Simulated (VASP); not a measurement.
# Li15VO8 (a cell with a defect) in VASP: electric field gradients with HSE06

Aim: the electric field gradients of Li15VO8 (a cell with a defect) with HSE06.

Program: VASP 6.6.1. These are calculated values, not measurements. Logs are shortened: lines on timing, memory, paths and dates and some standing lists are left out, and cuts for length are marked.

### 1 The cell of the first run

The cell holds a defect, 24 atoms: a = 6.542 Å, b = 6.542 Å, c = 6.542 Å, α = 60.00°, β = 60.00°, γ = 60.00°.

### 2 Electric field gradients, HSE06, collinear spin, ferromagnetic start

POSCAR

```
Li15VO8
1.0
    0.0000000000      4.6262097392      4.6262097392
    4.6262097392      0.0000000000      4.6262097392
    4.6262097392      4.6262097392      0.0000000000
V Li O
1 15 8
Direct
    0.3746333557      0.3753469023      0.3757672084
    0.1243053585      0.1255882151      0.1256589846
    0.3578991145      0.3584177888      0.8927319366
    0.1038515060      0.1042522888      0.6468342429
    0.3574052560      0.8921609820      0.3588879319
    0.1035771776      0.6461142272      0.1050359126
    0.3591220138      0.8903218036      0.8916661382
    0.1007820005      0.6488605908      0.6498165339
    0.8901440136      0.3597218545      0.3606615918
    0.6482899876      0.1012314466      0.1023763688
    0.8911031239      0.3584870927      0.8926736213
    0.6452698771      0.1043679975      0.6467278339
    0.8916129409      0.8919166153      0.3591095693
    0.6456777964      0.6461767621      0.1048655444
    0.8745220721      0.8754921727      0.8757235484
    0.6242550428      0.6255723779      0.6256733982
    0.0011028618     -0.0025584852     -0.0018242614
   -0.0034670097      0.0018848857      0.5050319408
   -0.0032168567      0.5041385557      0.0026052265
    0.0341892342      0.4920385008      0.4928568672
    0.5035061974     -0.0024716255     -0.0020010701
    0.4912457371      0.0349727435      0.4823181544
    0.4916484198      0.4819845957      0.0353042194
    0.4810344515      0.4924392941      0.4926149974
```

INCAR.step1

```
SYSTEM = Li15VO8
  PREC = Accurate
  ENCUT = 520
  ISMEAR = -1
  SIGMA = 0.01
  LREAL = Auto
  LASPH = .True.
  NELM = 150
  ALGO = Normal
  ISIF = 2
  LWAVE = .True.
  LCHARG = .False.
  ISPIN = 2
  MAGMOM = 0.81 0 0 0 0 0 0 0 0 0 0 0 0 0 0 0 0 0 0 0.01 0 0.01 0.01 0.01
  LORBIT = 11
  NUPDOWN = 1.0
  LMAXMIX = 4
  GGA = PE
  EDIFF = 1E-5
  NELECT = 103.0
  NBANDS = 75
  LUSENCCL = .False.
```

INCAR.step2

```
SYSTEM = Li15VO8
  PREC = Accurate
  ENCUT = 520
  EDIFF = 1E-8
  ISMEAR = -1
  SIGMA = 0.01
  LREAL = Auto
  LASPH = .True.
  NELM = 150
  ALGO = Normal
  ISIF = 2
  LWAVE = .False.
  LCHARG = .False.
  ISPIN = 2
  MAGMOM = 0.81 0 0 0 0 0 0 0 0 0 0 0 0 0 0 0 0 0 0 0.01 0 0.01 0.01 0.01
  LORBIT = 11
  NUPDOWN = 1.0
  LMAXMIX = 4
  GGA = PE
  LHFCALC = .True.
  HFSCREEN = 0.2079
  PRECFOCK = Fast
  LEFG = .True.
  ISTART = 1
  NELECT = 103.0
  NBANDS = 75
  LUSENCCL = .False.
```

KPOINTS

```
Automatic mesh
0
Gamma
  1 1 1
  0 0 0
```

Potentials or basis: VASP PAW PBE potentials, release 64 (V_sv, Li_sv, O).

The run is started by

```sh
cat potpaw_PBE.64/V_sv/POTCAR potpaw_PBE.64/Li_sv/POTCAR potpaw_PBE.64/O/POTCAR > POTCAR
cp INCAR.step1 INCAR
mpirun -np 1 vasp_std > vasp.out
cp INCAR.step2 INCAR
mpirun -np 1 vasp_std > vasp.out
```

OUTCAR:

```text
SYSTEM = Li15VO8
   PREC = Accurate
   ENCUT = 520
   EDIFF = 1E-8
   ISMEAR = -1
   LREAL = Auto
   LASPH = .True.
   NELM = 150
   ISIF = 2
   ISPIN = 2
   LORBIT = 11
   NUPDOWN = 1.0
   GGA = PE
   LHFCALC = .True.
   HFSCREEN = 0.2079
   PRECFOCK = Fast
   ISTART = 1
   NELECT = 103.0

 ion  position               nearest neighbor table
   1  0.375  0.375  0.376-  24 1.82  22 1.82  20 1.82  23 1.82  12 2.51   6 2.51  14 2.51   4 2.51
                            10 2.53   8 2.53
   2  0.124  0.126  0.126-  19 2.02  17 2.02  21 2.03  18 2.03  11 2.16   5 2.16  13 2.16   3 2.16
                             9 2.17   7 2.17
   3  0.358  0.358  0.893-  21 1.93  19 1.93  23 2.14  24 2.14   2 2.16  12 2.33   6 2.33  10 2.33
                             8 2.33  16 2.47
   4  0.104  0.104  0.647-  17 1.88  18 1.88  22 2.10  20 2.10  15 2.12   9 2.32   7 2.33  11 2.33
                             5 2.33   1 2.51
   5  0.357  0.892  0.359-  18 1.93  21 1.93  24 2.14  22 2.14   2 2.16   4 2.33  14 2.33   8 2.33
                            10 2.33  16 2.47
   6  0.104  0.646  0.105-  19 1.88  17 1.88  20 2.10  23 2.10  15 2.12   7 2.32   9 2.32  13 2.33
                             3 2.33   1 2.51
   7  0.359  0.890  0.892-  21 1.92  17 1.92   2 2.17  23 2.18  22 2.19   6 2.32  14 2.32   4 2.33
                            12 2.33  16 2.46
   8  0.101  0.649  0.650-  19 1.89  18 1.89  24 2.06  20 2.06  15 2.09  13 2.33   5 2.33   3 2.33
                            11 2.33   1 2.53
   9  0.890  0.360  0.361-  18 1.92  19 1.92   2 2.17  20 2.18  24 2.19   6 2.32   4 2.32  12 2.33
[... 27 lines left out ...]
  23  0.492  0.482  0.035-   1 1.82  10 2.06  14 2.10   6 2.10  11 2.13   3 2.14   7 2.18  16 2.19

  24  0.481  0.492  0.493-   1 1.82   8 2.06  14 2.10  12 2.10   5 2.14   3 2.14   9 2.19  16 2.19

  LATTYP: Found a face centered cubic cell.
 ALAT       =     9.2524194784

  Lattice vectors:

 A1 = (   0.0000000000,   4.6262097392,   4.6262097392)
 A2 = (   4.6262097392,   0.0000000000,   4.6262097392)
 A3 = (   4.6262097392,   4.6262097392,   0.0000000000)

Analysis of symmetry for initial positions (statically):
=====================================================================
 Subroutine PRICEL returns:
 Original cell was already a primitive cell.

 Routine SETGRP: Setting up the symmetry group for a
 face centered cubic supercell.

 Subroutine GETGRP returns: Found  1 space group operations
 (whereof  1 operations were pure point group operations)
 out of a pool of 48 trial point group operations.

The static configuration has the point symmetry C_1 .

Analysis of symmetry for dynamics (positions and initial velocities):
=====================================================================
 Subroutine PRICEL returns:
 Original cell was already a primitive cell.

 Routine SETGRP: Setting up the symmetry group for a
 face centered cubic supercell.

 Subroutine GETGRP returns: Found  1 space group operations
 (whereof  1 operations were pure point group operations)
 out of a pool of 48 trial point group operations.

The dynamic configuration has the point symmetry C_1 .

Analysis of structural, dynamic, and magnetic symmetry:
=====================================================================
 Subroutine PRICEL returns:
 Original cell was already a primitive cell.

 Routine SETGRP: Setting up the symmetry group for a
 face centered cubic supercell.

 Subroutine GETGRP returns: Found  1 space group operations
 (whereof  1 operations were pure point group operations)
 out of a pool of 48 trial point group operations.

The overall configuration has the point symmetry C_1 .

 Subroutine INISYM returns: Found  1 space group operations
 (whereof  1 operations are pure point group operations),
 and found     1 'primitive' translations

----------------------------------------------------------------------------------------

                                     Primitive cell

[... 160 lines left out ...]
  ext. energy  EPLUGINS =         0.00000000
  ---------------------------------------------------
  free energy    TOTEN  =      -153.57052384 eV

  energy without entropy =     -153.57052384  energy(sigma->0) =     -153.57052384

 E-fermi :   1.2163     XC(G=0):  -7.9709

 val. band max:        2.4390021755   @ k =   0.0000   0.0000   0.0000
 cond. band min:       5.3365045009   @ k =   0.0000   0.0000   0.0000
 fundamental gap:      2.8975023254
 Fermi energy:         2.7283656724

 spin component 1

 k-point     1 :       0.0000    0.0000    0.0000
  band No.  band energies     occupation
      1     -67.3144      1.00000
      2     -46.1074      1.00000
      3     -44.3789      1.00000
      4     -44.3308      1.00000
      5     -44.2798      1.00000
      6     -44.2349      1.00000
[... 55 lines left out ...]
     62      11.8238      0.00000
     63      11.9458      0.00000
 Fermi energy:         1.2163049662

 spin component 2

 k-point     1 :       0.0000    0.0000    0.0000
  band No.  band energies     occupation
      1     -66.1418      1.00000
      2     -46.1088      1.00000
      3     -44.3786      1.00000
      4     -44.3310      1.00000
      5     -44.2773      1.00000
      6     -44.2311      1.00000
[... 55 lines left out ...]
     62      11.8382      0.00000
     63      11.9928      0.00000
 [bands above 63 left out]

------------------------ aborting loop because EDIFF is reached ----------------------------------------

  FORCE on cell =-STRESS in cart. coord.  units (eV):
  Direction    XX          YY          ZZ          XY          YZ          ZX
  --------------------------------------------------------------------------------------
  -------------------------------------------------------------------------------------
  Total      -16.5601937    -16.7999941    -16.7966504     -0.0030903      0.0058942     -0.0099882
  in kB     -133.9892767   -135.9295130   -135.9024591     -0.0250037      0.0476901     -0.0808153
  external PRESSURE =    -135.2737496 kB  Pullay stress =       0.0000000 kB

 VOLUME and BASIS-vectors are now :
 -----------------------------------------------------------------------------
  energy-cutoff  :      520.00
  volume of cell :      198.02
      direct lattice vectors                 reciprocal lattice vectors
     0.000000000  4.626209739  4.626209739    -0.108079838  0.108079838  0.108079838
     4.626209739  0.000000000  4.626209739     0.108079838 -0.108079838  0.108079838
     4.626209739  4.626209739  0.000000000     0.108079838  0.108079838 -0.108079838

 POSITION                                       TOTAL-FORCE (eV/Angst)
 -----------------------------------------------------------------------------------
      3.47481      3.47151      3.46957         0.000369     -0.006455     -0.003128
      1.16232      1.15639      1.15606        -0.002375      0.000532      0.001247
      5.78808      5.78568      3.31383         0.000942      0.001941     -0.007633
      3.47468      3.47283      0.96273        -0.003062     -0.003471     -0.047194
      5.78761      3.31372      5.78076         0.000234     -0.003948      0.002755
      3.47498      0.96509      3.46823         0.000225     -0.051190     -0.001729
[... 16 lines left out ...]
      2.39309      2.43779      4.50423         0.244935      0.225215     -0.228785
      4.55707      4.50431      4.50349        -0.239435     -0.223988     -0.225796
 -----------------------------------------------------------------------------------
    total drift:                               -0.024657     -0.003759      0.006584

  FREE ENERGIE OF THE ION-ELECTRON SYSTEM (eV)
  ---------------------------------------------------
  free  energy   TOTEN  =      -153.5705238360 eV

  energy  without entropy=     -153.5705238360  energy(sigma->0) =     -153.57052384

 Electric field gradients (V/A^2)
---------------------------------------------------------------------
 ion       V_xx      V_yy      V_zz      V_xy      V_xz      V_yz
---------------------------------------------------------------------
   1      80.734   -41.457   -39.277    -0.051    -0.063     0.023
   2      -0.219     0.116     0.103     0.006    -0.013     0.002
   3      -0.592    -0.580     1.172     1.418    -0.004     0.001
   4      -0.379    -0.337     0.716    -1.973     0.010    -0.002
   5      -0.598     1.182    -0.584     0.007     1.424     0.008
   6      -0.380     0.717    -0.338    -0.000    -1.982     0.002
[... 16 lines left out ...]
  23      10.010    -5.173    -4.837    12.070   -11.698   -30.229
  24       9.966    -5.133    -4.834    12.028    11.685    30.148
---------------------------------------------------------------------

 Electric field gradients after diagonalization (V/A^2)
 (convention: |V_zz| > |V_xx| > |V_yy|)
----------------------------------------------------------------------
 ion       V_xx      V_yy      V_zz     asymmetry (V_yy - V_xx)/ V_zz
----------------------------------------------------------------------
   1     -41.457   -39.277    80.734       0.027
   2       0.116     0.103    -0.219       0.058
   3       1.172     0.832    -2.004       0.170
   4       1.615     0.716    -2.331       0.386
   5       1.183     0.833    -2.016       0.173
   6       1.623     0.717    -2.340       0.387
[... 16 lines left out ...]
  23     -35.237    -0.828    36.064       0.954
  24     -35.134    -0.841    35.975       0.953
----------------------------------------------------------------------

           NMR quadrupolar parameters

 Cq : quadrupolar parameter    Cq=e*Q*V_zz/h
 eta: asymmetry parameters     (V_yy - V_xx)/ V_zz
 Q  : nuclear electric quadrupole moment in mb (millibarn)
----------------------------------------------------------------------
 ion       Cq(MHz)       eta       Q (mb)
----------------------------------------------------------------------
   1       0.195       0.027       1.000
   2      -0.001       0.058       1.000
   3      -0.005       0.170       1.000
   4      -0.006       0.386       1.000
   5      -0.005       0.173       1.000
   6      -0.006       0.387       1.000
[... 16 lines left out ...]
  23       0.087       0.954       1.000
  24       0.087       0.953       1.000
----------------------------------------------------------------------

 total charge

# of ion       s       p       d       tot
------------------------------------------
    1        2.317   6.326   3.059  11.702
    2        2.027   0.083   0.000   2.110
    3        2.025   0.075   0.000   2.100
    4        2.030   0.090   0.000   2.120
    5        2.025   0.075   0.000   2.100
    6        2.030   0.090   0.000   2.120
[... 16 lines left out ...]
   23        1.551   3.484   0.000   5.035
   24        1.551   3.484   0.000   5.035
--------------------------------------------------
tot         45.041  35.701   3.059  83.801

 magnetization (x)

# of ion       s       p       d       tot
------------------------------------------
    1        0.008   0.004   0.910   0.921
    2        0.000   0.000   0.000   0.000
    3        0.001   0.001   0.000   0.001
    4       -0.000  -0.001   0.000  -0.001
    5        0.001   0.001   0.000   0.001
    6       -0.000  -0.001   0.000  -0.001
[... 16 lines left out ...]
   23       -0.000   0.007   0.000   0.006
   24       -0.000   0.007   0.000   0.006
--------------------------------------------------
tot          0.008   0.030   0.910   0.948
```

It took 5.9 min on 1 × NVIDIA H100 80GB with 1 thread of AMD EPYC 7R13 (Zen 3), shared host; peak memory 1.4 GiB.

What came out:

* Free energy: -153.5705 eV
* Largest force: 0.404 eV/Å
* Net moment: 1.00 μB per cell
* Site moments: V +0.92; Li +0.00, -0.00 (each value once); O -0.00, +0.01 (each value once) μB
* Largest electric field gradient by atom: V +80.7; Li -0.2, -2.0, -2.3, -2.2, -2.4, +0.3, +0.2 (each value once); O +4.1, +4.2, +36.1, +36.0 (each value once) V/Å²
* Valence electrons inside the program's atomic spheres: V 11.70; Li 2.11, 2.10, 2.12, 2.13, 2.04 (each value once); O 5.09, 5.04 (each value once)

Forces in eV/Å, atoms in the order of the input:
```
V    0.000 -0.006 -0.003
Li  -0.002  0.001  0.001
Li   0.001  0.002 -0.008
Li  -0.003 -0.003 -0.047
Li   0.000 -0.004  0.003
Li   0.000 -0.051 -0.002
Li   0.010  0.000  0.001
Li   0.038  0.000 -0.002
Li  -0.005 -0.003  0.000
Li  -0.030 -0.001  0.002
Li   0.000  0.006 -0.001
Li  -0.003  0.048  0.002
Li   0.001 -0.003  0.003
Li   0.003  0.001  0.049
Li  -0.004  0.000 -0.001
Li  -0.002  0.001  0.001
O    0.001  0.010  0.005
O   -0.011 -0.005  0.009
O   -0.006  0.009 -0.005
O   -0.241  0.226  0.230
O    0.003 -0.005 -0.009
O    0.243 -0.222  0.225
O    0.245  0.225 -0.229
O   -0.239 -0.224 -0.226
```

Electric field gradients, principal values (V/Å²):
```tsv
atom	least	middle	greatest (by size)
1 V	-39.277	-41.457	80.734
2 Li	0.103	0.116	-0.219
3 Li	0.832	1.172	-2.004
4 Li	0.716	1.615	-2.331
5 Li	0.833	1.183	-2.016
6 Li	0.717	1.623	-2.340
7 Li	0.986	1.260	-2.245
8 Li	0.865	1.479	-2.344
9 Li	0.995	1.261	-2.256
10 Li	0.873	1.471	-2.344
11 Li	0.812	1.171	-1.983
12 Li	0.718	1.624	-2.343
13 Li	0.824	1.182	-2.006
14 Li	0.728	1.622	-2.350
15 Li	-0.162	-0.179	0.340
16 Li	-0.110	-0.123	0.233
17 O	-1.056	-3.075	4.131
18 O	-1.051	-3.108	4.160
19 O	-1.055	-3.090	4.144
20 O	-0.872	-35.269	36.141
21 O	-1.076	-3.126	4.201
22 O	-0.867	-35.184	36.050
23 O	-0.828	-35.237	36.064
24 O	-0.841	-35.134	35.975
```

Caveat: the k points lie up to 1.18 Å⁻¹ apart; the cell carries a net charge on a neutralising background, which shifts energy and pressure; the cell is charged against a uniform background, so pressure and absolute levels hang on convention; the cutoff is under 1.25 times the usual one of these potentials, so pressure, stress and relaxed cells hold a basis-set (Pulay) error; without QUAD_EFG the Cq values of the log hold for a quadrupole moment of 1 mb, not for the nuclei; the PAW data sets were made with another functional, which shifts forces and pressure a little; the total moment is fixed, so each spin has its own Fermi level.
